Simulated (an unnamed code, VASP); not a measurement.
# SiO2: VASP beside the unnamed code, part 2 of 3

Wanted: the spread between two codes on one cell, functional and k mesh.

VASP 6.6.1 and the unnamed code.

So far: Starting point; the unnamed code: dielectric response, PBEsol.

## Step 3: VASP: dielectric response, PBEsol

Level of this step: PBEsol; plane waves and PAW (Si, O) (VASP).

The same cell, functional and mesh now go to VASP, with its own data sets and cutoff.

Lines of VASP's logs that name or quote its potential files are left out.

Contents of INCAR:

```
SYSTEM = SiO2
PREC = Accurate
ENCUT = 520
EDIFF = 1E-08
NELM = 120
ISMEAR = 0
SIGMA = 0.02
LREAL = .FALSE.
ALGO = Normal
GGA = PS
NBANDS = 22
LWAVE = .FALSE.
LCHARG = .FALSE.
KPAR = 12
LEPSILON = .TRUE.
```

Contents of POSCAR:

```
SiO2
1.0
    4.1801000000      0.0000000000      0.0000000000
    0.0000000000      4.1801000000      0.0000000000
    0.0000000000      0.0000000000      2.6678000000
Si O
2 4
Direct
    0.0000000000      0.0000000000      0.0000000000
    0.5000000000      0.5000000000      0.5000000000
    0.3067000000      0.3067000000      0.0000000000
    0.1933000000      0.8067000000      0.5000000000
    0.6933000000      0.6933000000      0.0000000000
    0.8067000000      0.1933000000      0.5000000000
```

Contents of KPOINTS:

```
Automatic mesh
0
Gamma
6 6 8
0 0 0
```

PAW data sets: Si and O (PBE family, release 64).

On the command line:

```console
$ mpirun -np 12 vasp_std
```

Numbers of over 12 decimals in the logs are rounded to 6 here.

The program printed:

```text
[banner, memory and clock lines left out]
running   12 mpi-ranks, on    1 nodes
 distrk:  each k-point on    1 cores,   12 groups
 distr:  one band on    1 cores,    1 groups

 POSCAR found type information on POSCAR SiO
 POSCAR found :  2 types and       6 ions
|                                                                             |
|           W    W    AA    RRRRR   N    N  II  N    N   GGGG   !!!           |
|           W    W   A  A   R    R  NN   N  II  NN   N  G    G  !!!           |
|           W    W  A    A  R    R  N N  N  II  N N  N  G       !!!           |
|           W WW W  AAAAAA  RRRRR   N  N N  II  N  N N  G  GGG   !            |
|           WW  WW  A    A  R   R   N   NN  II  N   NN  G    G                |
|           W    W  A    A  R    R  N    N  II  N    N   GGGG   !!!           |
|                                                                             |
|     For optimal performance we recommend to set                             |
|       NCORE = 2 up to number-of-cores-per-socket                            |
|     NCORE specifies how many cores store one orbital (NPAR=cpu/NCORE).      |
|     This setting can greatly improve the performance of VASP for DFT.       |
|     The default, NCORE=1 might be grossly inefficient on modern             |
|     multi-core architectures or massively parallel machines. Do your        |
|     Unfortunately you need to use the default for GW and RPA                |
|     calculations (for HF NCORE is supported but not extensively tested      |
|     yet).                                                                   |
|                                                                             |

|                                                                             |
|               ----> ADVICE to this user running VASP <----                  |
|                                                                             |
|     You enforced a specific xc type in the INCAR file but a different       |
|     [... a line on the potential file left out ...]
|     I HOPE YOU KNOW WHAT YOU ARE DOING!                                     |
|                                                                             |

 LDA part: xc-table for (Slater+PW92), standard interpolation
 POSCAR, INCAR and KPOINTS ok, starting setup
 FFT: planning ... GRIDC
 FFT: planning ... GRID_SOFT
 FFT: planning ... GRID
 WAVECAR not read
 entering main loop
       N       E                     dE             d eps       ncg     rms          rms(c)
DAV:   1     0.143816942509E+03    0.14382E+03   -0.17941E+04  2216   0.140E+03
DAV:   2    -0.467648494673E+02   -0.19058E+03   -0.18256E+03  2892   0.302E+02
DAV:   3    -0.531565095926E+02   -0.63917E+01   -0.63727E+01  2788   0.557E+01
DAV:   4    -0.531987046389E+02   -0.42195E-01   -0.42182E-01  2722   0.528E+00
DAV:   5    -0.531991024057E+02   -0.39777E-03   -0.39774E-03  2728   0.484E-01    0.171E+01
DAV:   6    -0.490068181374E+02    0.41923E+01   -0.14432E+01  2608   0.258E+01    0.815E+00
DAV:   7    -0.489776661157E+02    0.29152E-01   -0.50276E-01  2626   0.463E+00    0.300E+00
DAV:   8    -0.489688147126E+02    0.88514E-02   -0.18480E-02  2584   0.132E+00    0.997E-01
DAV:   9    -0.489690170269E+02   -0.20231E-03   -0.47660E-03  2728   0.674E-01    0.261E-01
DAV:  10    -0.489691168958E+02   -0.99869E-04   -0.32140E-04  2626   0.147E-01    0.375E-02
DAV:  11    -0.489691001813E+02    0.16714E-04   -0.66874E-05  2746   0.607E-02    0.826E-03
DAV:  12    -0.489691002612E+02   -0.79856E-07   -0.58155E-06  2590   0.176E-02    0.343E-03
DAV:  13    -0.489691002594E+02    0.17653E-08   -0.73752E-07  2710   0.654E-03    0.301E-03
DAV:  14    -0.489691002660E+02   -0.65929E-08   -0.15505E-08  1920   0.975E-04
   1 F= -.48969100E+02 E0= -.48969100E+02  d E =-.135645E-23
 Linear response reoptimize wavefunctions to high precision
DAV:   1    -0.489691002703E+02   -0.42455E-08   -0.38480E-09  1916   0.510E-04
DAV:   2    -0.489691002704E+02   -0.11914E-09   -0.66977E-10  1604   0.204E-04
DAV:   3    -0.489691002704E+02    0.72760E-11   -0.69709E-11  1604   0.612E-05
 Linear response G [H, r] |phi>, progress :
  Direction:   1
       N       E                     dE             d eps       ncg     rms
RMM:   1    -0.140304263092E+03   -0.14030E+03    0.27249E+00  5026   0.994E+01
RMM:   2    -0.116705039455E+03    0.23599E+02   -0.93296E+00  3664   0.216E+01
RMM:   3    -0.116761836125E+03   -0.56797E-01   -0.10548E-01  3810   0.207E+00
RMM:   4    -0.116763257016E+03   -0.14209E-02   -0.16765E-03  4017   0.251E-01
RMM:   5    -0.116763280046E+03   -0.23030E-04   -0.44347E-05  4049   0.356E-02
[...]
onal to |phi(0)> (-1.030726889303391E-004,-5.149353166089554E-014)
 LRF_COMMUTATOR internal error: the vector H(1)-e(1) S(1) |phi(0)> is not orthog
 onal to |phi(0)> (1.030726890794975E-004,4.336808689942018E-015)
 LRF_COMMUTATOR internal error: the vector H(1)-e(1) S(1) |phi(0)> is not orthog
 onal to |phi(0)> (-1.110595444654416E-004,2.386979502944087E-014)
 LRF_COMMUTATOR internal error: the vector H(1)-e(1) S(1) |phi(0)> is not orthog
 onal to |phi(0)> (1.110595444551721E-004,-5.932754287840680E-014)
 LRF_COMMUTATOR internal error: the vector H(1)-e(1) S(1) |phi(0)> is not orthog
 onal to |phi(0)> (-1.103223654648211E-004,3.136380044566067E-015)
[...]
Linear response to external field (no local field effect), progress :
  Direction:   1
       N       E                     dE             d eps       ncg     rms          rms(c)
RMM:   1    -0.326274760382E+00   -0.32627E+00   -0.87355E-01  4011   0.289E+00
RMM:   2    -0.328156317297E+00   -0.18816E-02   -0.56955E-03  3718   0.430E-01
RMM:   3    -0.328215578802E+00   -0.59262E-04   -0.67013E-05  3874   0.396E-02
RMM:   4    -0.328216901020E+00   -0.13222E-05   -0.15398E-06  3995   0.520E-03
RMM:   5    -0.328216931596E+00   -0.30576E-07   -0.62134E-08  3809   0.855E-04
RMM:   6    -0.328216932563E+00   -0.96713E-09   -0.19617E-08  2789   0.228E-04
 change of polarisation eV/A/(eV/A) component  1 :     0.656    -0.009    -0.056
 dielectric tensor                  component  1 :     3.548    -0.035    -0.217
 Linear response to external field (no local field effect), progress :
  Direction:   2
       N       E                     dE             d eps       ncg     rms          rms(c)
RMM:   1    -0.306028223743E+00   -0.30603E+00   -0.84573E-01  4067   0.284E+00
RMM:   2    -0.308854363848E+00   -0.28261E-02   -0.58164E-03  3725   0.420E-01
RMM:   3    -0.308935425567E+00   -0.81062E-04   -0.88887E-05  3857   0.406E-02
RMM:   4    -0.308937527251E+00   -0.21017E-05   -0.22417E-06  3955   0.549E-03
RMM:   5    -0.308937580796E+00   -0.53545E-07   -0.95948E-08  3739   0.908E-04
RMM:   6    -0.308937582765E+00   -0.19686E-08   -0.22596E-08  2718   0.228E-04
 change of polarisation eV/A/(eV/A) component  2 :    -0.009     0.618    -0.044
 dielectric tensor                  component  2 :    -0.035     3.399    -0.171
 Linear response to external field (no local field effect), progress :
  Direction:   3
       N       E                     dE             d eps       ncg     rms          rms(c)
RMM:   1    -0.346073030191E+00   -0.34607E+00   -0.97919E-01  3865   0.295E+00
RMM:   2    -0.345560526649E+00    0.51250E-03   -0.58504E-03  3715   0.413E-01
RMM:   3    -0.345611955119E+00   -0.51428E-04   -0.70380E-05  3844   0.382E-02
RMM:   4    -0.345613077297E+00   -0.11222E-05   -0.13646E-06  3928   0.500E-03
RMM:   5    -0.345613097789E+00   -0.20491E-07   -0.93831E-08  3582   0.809E-04
RMM:   6    -0.345613098457E+00   -0.66790E-09   -0.56297E-08  2653   0.219E-04
 change of polarisation eV/A/(eV/A) component  3 :    -0.056    -0.044     0.691
 dielectric tensor                  component  3 :    -0.217    -0.171     3.683
 Linear response to external field, progress :
  Direction:   1
       N       E                     dE             d eps       ncg     rms          rms(c)
RMM:   1    -0.316151481801E+00   -0.31615E+00   -0.85964E-01  6470   0.287E+00
RMM:   2    -0.318505108549E+00   -0.23536E-02   -0.57535E-03  5959   0.425E-01    0.995E-01
RMM:   3    -0.313254121470E+00    0.52510E-02   -0.83862E-03  6118   0.554E-01    0.576E-01
RMM:   4    -0.322048930974E+00   -0.87948E-02   -0.32587E-03  6244   0.402E-01    0.139E-01
RMM:   5    -0.327260018451E+00   -0.52111E-02   -0.28257E-04  6301   0.118E-01    0.294E-02
RMM:   6    -0.327882384284E+00   -0.62237E-03   -0.36609E-05  6140   0.380E-02    0.412E-03
RMM:   7    -0.327984782397E+00   -0.10240E-03   -0.94598E-07  6434   0.661E-03    0.246E-03
RMM:   8    -0.328018231373E+00   -0.33449E-04   -0.11511E-07  6461   0.239E-03    0.256E-04
RMM:   9    -0.328019774187E+00   -0.15428E-05    0.61172E-08  6308   0.511E-04    0.117E-04
RMM:  10    -0.328020637219E+00   -0.86303E-06    0.22832E-08  5417   0.229E-04    0.224E-05
RMM:  11    -0.328020632092E+00    0.51267E-08    0.30618E-08  4422   0.154E-04    0.111E-05
 change of polarisation eV/A/(eV/A) component  1 :     0.614    -0.005    -0.022
 dielectric tensor                  component  1 :     3.382    -0.020    -0.087
 Linear response to external field, progress :
  Direction:   2
       N       E                     dE             d eps       ncg     rms          rms(c)
RMM:   1    -0.316151502325E+00   -0.31615E+00   -0.85964E-01  6470   0.287E+00
RMM:   2    -0.318505126609E+00   -0.23536E-02   -0.57542E-03  5958   0.425E-01    0.995E-01
RMM:   3    -0.313252605942E+00    0.52525E-02   -0.83738E-03  6118   0.554E-01    0.576E-01
RMM:   4    -0.322048460877E+00   -0.87959E-02   -0.32524E-03  6243   0.402E-01    0.139E-01
RMM:   5    -0.327259796426E+00   -0.52113E-02   -0.28034E-04  6302   0.118E-01    0.294E-02
RMM:   6    -0.327882432587E+00   -0.62264E-03   -0.37382E-05  6139   0.380E-02    0.412E-03
RMM:   7    -0.327984838672E+00   -0.10241E-03   -0.86241E-07  6426   0.662E-03    0.246E-03
RMM:   8    -0.328018234541E+00   -0.33396E-04   -0.39520E-09  6471   0.239E-03    0.256E-04
RMM:   9    -0.328019777451E+00   -0.15429E-05    0.16071E-07  6312   0.510E-04    0.116E-04
RMM:  10    -0.328020639030E+00   -0.86158E-06    0.12304E-07  5410   0.229E-04    0.224E-05
RMM:  11    -0.328020633607E+00    0.54236E-08    0.12201E-07  4390   0.153E-04    0.110E-05
RMM:  12    -0.328020656516E+00   -0.22909E-07    0.95550E-08  3089   0.127E-04    0.356E-06
 change of polarisation eV/A/(eV/A) component  2 :    -0.005     0.614    -0.050
 dielectric tensor                  component  2 :    -0.020     3.382    -0.193
 Linear response to external field, progress :
  Direction:   3
       N       E                     dE             d eps       ncg     rms          rms(c)
RMM:   1    -0.346073030191E+00   -0.34607E+00   -0.97919E-01  3865   0.295E+00
RMM:   2    -0.345560500620E+00    0.51253E-03   -0.58501E-03  3716   0.413E-01    0.105E+00
RMM:   3    -0.337226931991E+00    0.83336E-02   -0.66139E-03  3625   0.513E-01    0.611E-01
RMM:   4    -0.350011638059E+00   -0.12785E-01   -0.10363E-02  3774   0.638E-01    0.615E-02
RMM:   5    -0.351476377882E+00   -0.14647E-02   -0.13255E-04  3821   0.871E-02    0.123E-02
RMM:   6    -0.351674889514E+00   -0.19851E-03   -0.26139E-06  4017   0.107E-02    0.514E-03
RMM:   7    -0.351754630787E+00   -0.79741E-04   -0.38284E-07  3954   0.392E-03    0.318E-04
RMM:   8    -0.351764963829E+00   -0.10333E-04    0.51235E-08  4045   0.527E-04    0.151E-04
RMM:   9    -0.351765469258E+00   -0.50543E-06   -0.43183E-08  3384   0.278E-04    0.200E-05
RMM:  10    -0.351765501682E+00   -0.32424E-07   -0.54615E-08  2108   0.135E-04    0.103E-05
RMM:  11    -0.351765483961E+00    0.17721E-07   -0.61393E-08  1974   0.134E-04    0.212E-06
 change of polarisation eV/A/(eV/A) component  3 :    -0.055    -0.043     0.657
 dielectric tensor                  component  3 :    -0.214    -0.169     3.550
 Born effective charges drift removed
```

From OUTCAR (step 3):

```text
ion  position               nearest neighbor table
   1  0.000  0.000  0.000-   4 1.76   6 1.76   4 1.76   6 1.76   5 1.81   3 1.81
   2  0.500  0.500  0.500-   3 1.76   5 1.76   3 1.76   5 1.76   4 1.81   6 1.81
   3  0.307  0.307  0.000-   2 1.76   2 1.76   1 1.81
   4  0.193  0.807  0.500-   1 1.76   1 1.76   2 1.81
   5  0.693  0.693  0.000-   2 1.76   2 1.76   1 1.81
   6  0.807  0.193  0.500-   1 1.76   1 1.76   2 1.81

  LATTYP: Found a simple tetragonal cell.
 ALAT       =     4.1801000000
 C/A-ratio  =     0.6382143968

 Subroutine GETGRP returns: Found 16 space group operations
 (whereof  8 operations were pure point group operations)

The static configuration has the point symmetry D_2h.
 The point group associated with its full space group is D_4h.

 Found     50 irreducible k-points:

   k-points           NKPTS =     50   k-points in BZ     NKDIM =     50   number of bands    NBANDS=     22

   dimension x,y,z NGX =    32 NGY =   32 NGZ =   20
   dimension x,y,z NGXF=    64 NGYF=   64 NGZF=   40

   ENCUT  =  520.0 eV  38.22 Ry    6.18 a.u.   7.77  7.77  4.96*2*pi/ulx,y,z

   NELECT =      32.0000    total number of electrons

 k-points in reciprocal lattice and weights: Automatic mesh
   0.00000000  0.00000000  0.00000000       0.003
   0.16666667  0.00000000  0.00000000       0.014
   0.33333333  0.00000000  0.00000000       0.014
   0.50000000  0.00000000  0.00000000       0.007
   0.16666667  0.16666667  0.00000000       0.014
   0.33333333  0.16666667  0.00000000       0.028
   0.50000000  0.16666667  0.00000000       0.014
   0.33333333  0.33333333  0.00000000       0.014
   0.50000000  0.33333333  0.00000000       0.014
[...]
0.50000000  0.33333333  0.50000000       0.014
   0.50000000  0.50000000  0.50000000       0.003

 average (electrostatic) potential at core
       1 -80.8894       2 -80.8894       3 -66.7218       4 -66.7218       5 -66.7218
       6 -66.7218

  Total        1.1935872      1.1935872      1.6481932      0.0000000      0.0000000      0.0000000
  in kB       41.0240103     41.0240103     56.6489797      0.0000000      0.0000000      0.0000000
  external PRESSURE =      46.2323335 kB  Pullay stress =       0.0000000 kB

  energy-cutoff  :      520.00
  volume of cell :       46.62
      direct lattice vectors                 reciprocal lattice vectors
     4.180100000  0.000000000  0.000000000     0.239228727  0.000000000  0.000000000
     0.000000000  4.180100000  0.000000000     0.000000000  0.239228727  0.000000000
     0.000000000  0.000000000  2.667800000     0.000000000  0.000000000  0.374840693

 POSITION                                       TOTAL-FORCE (eV/Angst)
 -----------------------------------------------------------------------------------
      0.00000      0.00000      0.00000         0.000000     -0.000000      0.000000
      2.09005      2.09005      1.33390         0.000000     -0.000000      0.000000
      1.28204      1.28204      0.00000        -0.163076     -0.163076      0.000000
      0.80801      3.37209      1.33390         0.163076     -0.163076      0.000000
      2.89806      2.89806      0.00000         0.163076      0.163076     -0.000000
      3.37209      0.80801      1.33390        -0.163076      0.163076     -0.000000
 -----------------------------------------------------------------------------------
    total drift:                                0.000000      0.000000      0.000000

 MACROSCOPIC STATIC DIELECTRIC TENSOR (including local field effects in DFT)
 ------------------------------------------------------
           3.382089    -0.000000     0.000000
           0.000000     3.382089     0.000000
           0.000000     0.000000     3.550078
 ------------------------------------------------------

 PIEZOELECTRIC TENSOR (including local field effects)  for field in x, y, z        (C/m^2)
          XX          YY          ZZ          XY          YZ          ZX
  --------------------------------------------------------------------------------
  x     0.00000     0.00000     0.00000     0.00000     0.00000     0.00000
  y     0.00000     0.00000     0.00000     0.00000     0.00000     0.00000
  z     0.00000     0.00000     0.00000     0.00000     0.00000     0.00000

 BORN EFFECTIVE CHARGES (including local field effects) (in |e|, cummulative output)
 ---------------------------------------------------------------------------------
 ion    1
    1     3.78480     0.37111     0.00000
    2     0.37111     3.78480     0.00000
    3     0.00000     0.00000     4.03507
 ion    2
    1     3.78480    -0.37111     0.00000
    2    -0.37111     3.78480     0.00000
    3     0.00000     0.00000     4.03507
 ion    3
    1    -1.89240    -0.56219     0.00000
    2    -0.56219    -1.89240     0.00000
    3     0.00000     0.00000    -2.01753
 ion    4
    1    -1.89240     0.56219     0.00000
    2     0.56219    -1.89240     0.00000
    3     0.00000     0.00000    -2.01753
 ion    5
    1    -1.89240    -0.56219     0.00000
    2    -0.56219    -1.89240     0.00000
    3     0.00000     0.00000    -2.01753
 ion    6
    1    -1.89240     0.56219     0.00000
    2     0.56219    -1.89240     0.00000
    3     0.00000     0.00000    -2.01753
```

## Step 4: Comparison

Known differences besides the PAW data sets themselves: VASP's response is taken on the typed mesh, the unnamed code refines its own for the field response alone; the cutoff is 420 eV in the unnamed code and 520 eV in VASP; the unnamed code makes its cores anew for this functional, VASP keeps those of its PBE data sets; VASP leaves aspherical gradient terms in its spheres out (LASPH is not set), the unnamed code keeps them. Total energies have different zeros and are not compared.

Compared:

```tsv
quantity	unnamed code	VASP	difference
ε∞ xx	3.41	3.38	+0.75 %
ε∞ yy	3.41	3.38	+0.75 %
ε∞ zz	3.58	3.55	+0.84 %
Born charge of Si1 (mean of the diagonal) (e)	3.90	3.87	+0.03
Born charge of O3 (mean of the diagonal) (e)	-1.95	-1.93	-0.02
```

(Part 2 of 3 ends here.)

[Lines on the potential files, build, host, timing and source positions are cut from VASP's logs without a mark.]

[Logs are printed without paths, hosts, clocks, repeated set-up lines and the standing remarks that a program may print on its own settings, such as how far it seeks lower states.]

[Hosts, paths, dates, database ids (printed as entryN), source tags and the programs' standing remarks are cut or masked in the printed files.]
